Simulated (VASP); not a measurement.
Something may be wrong with this VASP 6.6.1 calculation of LuSe.

File INCAR:

```
SYSTEM = LuSe
PREC = Accurate ; ENCUT = 600
EDIFF = 1E-7 ; ISMEAR = -5
SIGMA = 0.05 ; LREAL = .False.
LASPH = .True. ; NELM = 62
ALGO = Normal ; ISIF = 2
LWAVE = .False. ; LCHARG = .False.
METAGGA = R2SCAN ; LMIXTAU = .True.
LORBIT = 11 ; NBANDS = 30
NEDOS = 1001
```

The input LuSe.cif:

```cif
data_LuSe
_cell_length_a 5.57600000
_cell_length_b 5.57600000
_cell_length_c 5.57600000
_cell_angle_alpha 90.00000000
_cell_angle_beta 90.00000000
_cell_angle_gamma 90.00000000
_space_group_name_H-M_alt 'Fm-3m'
_space_group_name_Hall '-F 4 2 3'
_space_group_IT_number 225
loop_
_space_group_symop_operation_xyz
'x,y,z'
'-x,-y,-z'
'-y,x,z'
'y,-x,-z'
'-x,-y,z'
'x,y,-z'
'y,-x,z'
'-y,x,-z'
'x,-y,-z'
'-x,y,z'
'-y,-x,-z'
'y,x,z'
'-x,y,-z'
'x,-y,z'
'y,x,-z'
'-y,-x,z'
'z,x,y'
'-z,-x,-y'
'z,-y,x'
'-z,y,-x'
'z,-x,-y'
'-z,x,y'
'z,y,-x'
'-z,-y,x'
'-z,x,-y'
'z,-x,y'
'-z,-y,-x'
'z,y,x'
'-z,-x,y'
'z,x,-y'
'-z,y,x'
'z,-y,-x'
'y,z,x'
'-y,-z,-x'
'x,z,-y'
'-x,-z,y'
'-y,z,-x'
'y,-z,x'
'-x,z,y'
'x,-z,-y'
'-y,-z,x'
'y,z,-x'
'-x,-z,-y'
'x,z,y'
'y,-z,-x'
'-y,z,x'
'x,-z,y'
'-x,z,-y'
'x,y+1/2,z+1/2'
'-x,-y+1/2,-z+1/2'
'-y,x+1/2,z+1/2'
'y,-x+1/2,-z+1/2'
'-x,-y+1/2,z+1/2'
'x,y+1/2,-z+1/2'
'y,-x+1/2,z+1/2'
'-y,x+1/2,-z+1/2'
'x,-y+1/2,-z+1/2'
'-x,y+1/2,z+1/2'
'-y,-x+1/2,-z+1/2'
[... 41 lines left out ...]
'-x+1/2,-y,z+1/2'
'x+1/2,y,-z+1/2'
'y+1/2,-x,z+1/2'
'-y+1/2,x,-z+1/2'
'x+1/2,-y,-z+1/2'
'-x+1/2,y,z+1/2'
'-y+1/2,-x,-z+1/2'
'y+1/2,x,z+1/2'
'-x+1/2,y,-z+1/2'
'x+1/2,-y,z+1/2'
'y+1/2,x,-z+1/2'
'-y+1/2,-x,z+1/2'
'z+1/2,x,y+1/2'
'-z+1/2,-x,-y+1/2'
'z+1/2,-y,x+1/2'
'-z+1/2,y,-x+1/2'
'z+1/2,-x,-y+1/2'
'-z+1/2,x,y+1/2'
'z+1/2,y,-x+1/2'
'-z+1/2,-y,x+1/2'
'-z+1/2,x,-y+1/2'
'z+1/2,-x,y+1/2'
'-z+1/2,-y,-x+1/2'
'z+1/2,y,x+1/2'
'-z+1/2,-x,y+1/2'
'z+1/2,x,-y+1/2'
'-z+1/2,y,x+1/2'
'z+1/2,-y,-x+1/2'
'y+1/2,z,x+1/2'
'-y+1/2,-z,-x+1/2'
'x+1/2,z,-y+1/2'
'-x+1/2,-z,y+1/2'
'-y+1/2,z,-x+1/2'
'y+1/2,-z,x+1/2'
'-x+1/2,z,y+1/2'
'x+1/2,-z,-y+1/2'
'-y+1/2,-z,x+1/2'
'y+1/2,z,-x+1/2'
'-x+1/2,-z,-y+1/2'
'x+1/2,z,y+1/2'
'y+1/2,-z,-x+1/2'
'-y+1/2,z,x+1/2'
'x+1/2,-z,y+1/2'
'-x+1/2,z,-y+1/2'
'x+1/2,y+1/2,z'
'-x+1/2,-y+1/2,-z'
'-y+1/2,x+1/2,z'
'y+1/2,-x+1/2,-z'
'-x+1/2,-y+1/2,z'
'x+1/2,y+1/2,-z'
'y+1/2,-x+1/2,z'
'-y+1/2,x+1/2,-z'
'x+1/2,-y+1/2,-z'
'-x+1/2,y+1/2,z'
'-y+1/2,-x+1/2,-z'
'y+1/2,x+1/2,z'
'-x+1/2,y+1/2,-z'
'x+1/2,-y+1/2,z'
'y+1/2,x+1/2,-z'
'-y+1/2,-x+1/2,z'
'z+1/2,x+1/2,y'
'-z+1/2,-x+1/2,-y'
'z+1/2,-y+1/2,x'
'-z+1/2,y+1/2,-x'
'z+1/2,-x+1/2,-y'
'-z+1/2,x+1/2,y'
'z+1/2,y+1/2,-x'
'-z+1/2,-y+1/2,x'
'-z+1/2,x+1/2,-y'
'z+1/2,-x+1/2,y'
'-z+1/2,-y+1/2,-x'
'z+1/2,y+1/2,x'
'-z+1/2,-x+1/2,y'
'z+1/2,x+1/2,-y'
'-z+1/2,y+1/2,x'
'z+1/2,-y+1/2,-x'
'y+1/2,z+1/2,x'
'-y+1/2,-z+1/2,-x'
'x+1/2,z+1/2,-y'
'-x+1/2,-z+1/2,y'
'-y+1/2,z+1/2,-x'
'y+1/2,-z+1/2,x'
'-x+1/2,z+1/2,y'
'x+1/2,-z+1/2,-y'
'-y+1/2,-z+1/2,x'
'y+1/2,z+1/2,-x'
'-x+1/2,-z+1/2,-y'
'x+1/2,z+1/2,y'
'y+1/2,-z+1/2,-x'
'-y+1/2,z+1/2,x'
'x+1/2,-z+1/2,y'
'-x+1/2,z+1/2,-y'
loop_
_atom_site_label
_atom_site_type_symbol
_atom_site_symmetry_multiplicity
_atom_site_Wyckoff_symbol
_atom_site_fract_x
_atom_site_fract_y
_atom_site_fract_z
_atom_site_occupancy
Lu1 Lu 4 a 0.0000000000 0.0000000000 0.0000000000 1
Se1 Se 4 b 0.5000000000 0.0000000000 0.0000000000 1
```

Contents of KPOINTS:

```
Automatic mesh
0
Gamma
  5 5 5
  0 0 0
```

File POSCAR:

```
Lu Se
 1.0000000000000000
     5.5759999999999996    0.0000000000000000    0.0000000000000000
     0.0000000000000000    5.5759999999999996    0.0000000000000000
     0.0000000000000000    0.0000000000000000    5.5759999999999996
 Lu  Se 
   4   4
Cartesian
  0.0000000000000000  0.0000000000000000  0.0000000000000000
  0.0000000000000000  2.7879999999999998  2.7879999999999998
  2.7879999999999998  0.0000000000000000  2.7879999999999998
  2.7879999999999998  2.7879999999999998  0.0000000000000000
  2.7879999999999998  0.0000000000000000  0.0000000000000000
  0.0000000000000000  2.7879999999999998  0.0000000000000000
  0.0000000000000000  0.0000000000000000  2.7879999999999998
  2.7879999999999998  2.7879999999999998  2.7879999999999998
```

Potentials or basis: VASP PAW PBE potentials, release 64 (Lu_3, Se), 4f in core.

Launch:

```bash
$ ase convert -i cif -o vasp LuSe.cif POSCAR
$ cat potpaw_PBE.64/Lu_3/POTCAR potpaw_PBE.64/Se/POTCAR > POTCAR
$ mpirun -np 1 vasp_std > vasp.out
```

OUTCAR:

```text
SYSTEM = LuSe
   PREC = Accurate
   ENCUT = 600
   EDIFF = 1E-7
   ISMEAR = -5
   LREAL = .False.
   LASPH = .True.
   NELM = 62
   ISIF = 2
   METAGGA = R2SCAN
   LORBIT = 11

 ion  position               nearest neighbor table
   1  0.000  0.000  0.000-   5 2.79   6 2.79   7 2.79   7 2.79   6 2.79   5 2.79
   2  0.000  0.500  0.500-   6 2.79   7 2.79   8 2.79   6 2.79   7 2.79   8 2.79
   3  0.500  0.000  0.500-   5 2.79   7 2.79   8 2.79   5 2.79   8 2.79   7 2.79
   4  0.500  0.500  0.000-   5 2.79   6 2.79   8 2.79   8 2.79   5 2.79   6 2.79
   5  0.500  0.000  0.000-   1 2.79   3 2.79   4 2.79   3 2.79   4 2.79   1 2.79
   6  0.000  0.500  0.000-   1 2.79   2 2.79   4 2.79   2 2.79   1 2.79   4 2.79
   7  0.000  0.000  0.500-   1 2.79   2 2.79   3 2.79   1 2.79   2 2.79   3 2.79
   8  0.500  0.500  0.500-   2 2.79   3 2.79   4 2.79   4 2.79   3 2.79   2 2.79

  LATTYP: Found a simple cubic cell.
[... 212 lines left out ...]
      0.00000      0.00000      0.00000        -0.000000     -0.000000      0.000000
      0.00000      2.78800      2.78800        -0.000000      0.000000     -0.000000
      2.78800      0.00000      2.78800         0.000000      0.000000      0.000000
      2.78800      2.78800      0.00000         0.000000      0.000000      0.000000
      2.78800      0.00000      0.00000         0.000000     -0.000000     -0.000000
      0.00000      2.78800      0.00000        -0.000000      0.000000      0.000000
      0.00000      0.00000      2.78800        -0.000000     -0.000000      0.000000
      2.78800      2.78800      2.78800         0.000000      0.000000      0.000000
 -----------------------------------------------------------------------------------
    total drift:                                0.000000      0.000000      0.000000

  FREE ENERGIE OF THE ION-ELECTRON SYSTEM (eV)
  ---------------------------------------------------
  free  energy   TOTEN  =      -222.4868168835 eV

  energy  without entropy=     -222.4868168835  energy(sigma->0) =     -222.48681688

 total charge

# of ion       s       p       d       tot
------------------------------------------
    1        0.299   6.518   1.170   7.987
    2        0.299   6.518   1.170   7.987
    3        0.299   6.518   1.170   7.987
    4        0.299   6.518   1.170   7.987
    5        1.425   2.564   0.057   4.045
    6        1.425   2.564   0.057   4.045
    7        1.425   2.564   0.057   4.045
    8        1.425   2.564   0.057   4.045
--------------------------------------------------
tot          6.895  36.327   4.907  48.130
```

On the terminal:

```text
POSCAR found type information on POSCAR LuSe
 POSCAR found :  2 types and       8 ions
[... 56 lines left out ...]

 deleting file STOPCAR
```

Question: Diagnose the run.

Answer: The run was cut off at its time limit. The input holds a flaw that was put in on purpose: too few bands (NBANDS = 30).

The VASP run behind this (8 atoms in its input) was stopped at its time limit after 5.4 min of wall time on one MPI rank of Intel Xeon Platinum 8488C (Sapphire Rapids). The host was shared, so the time is rough.
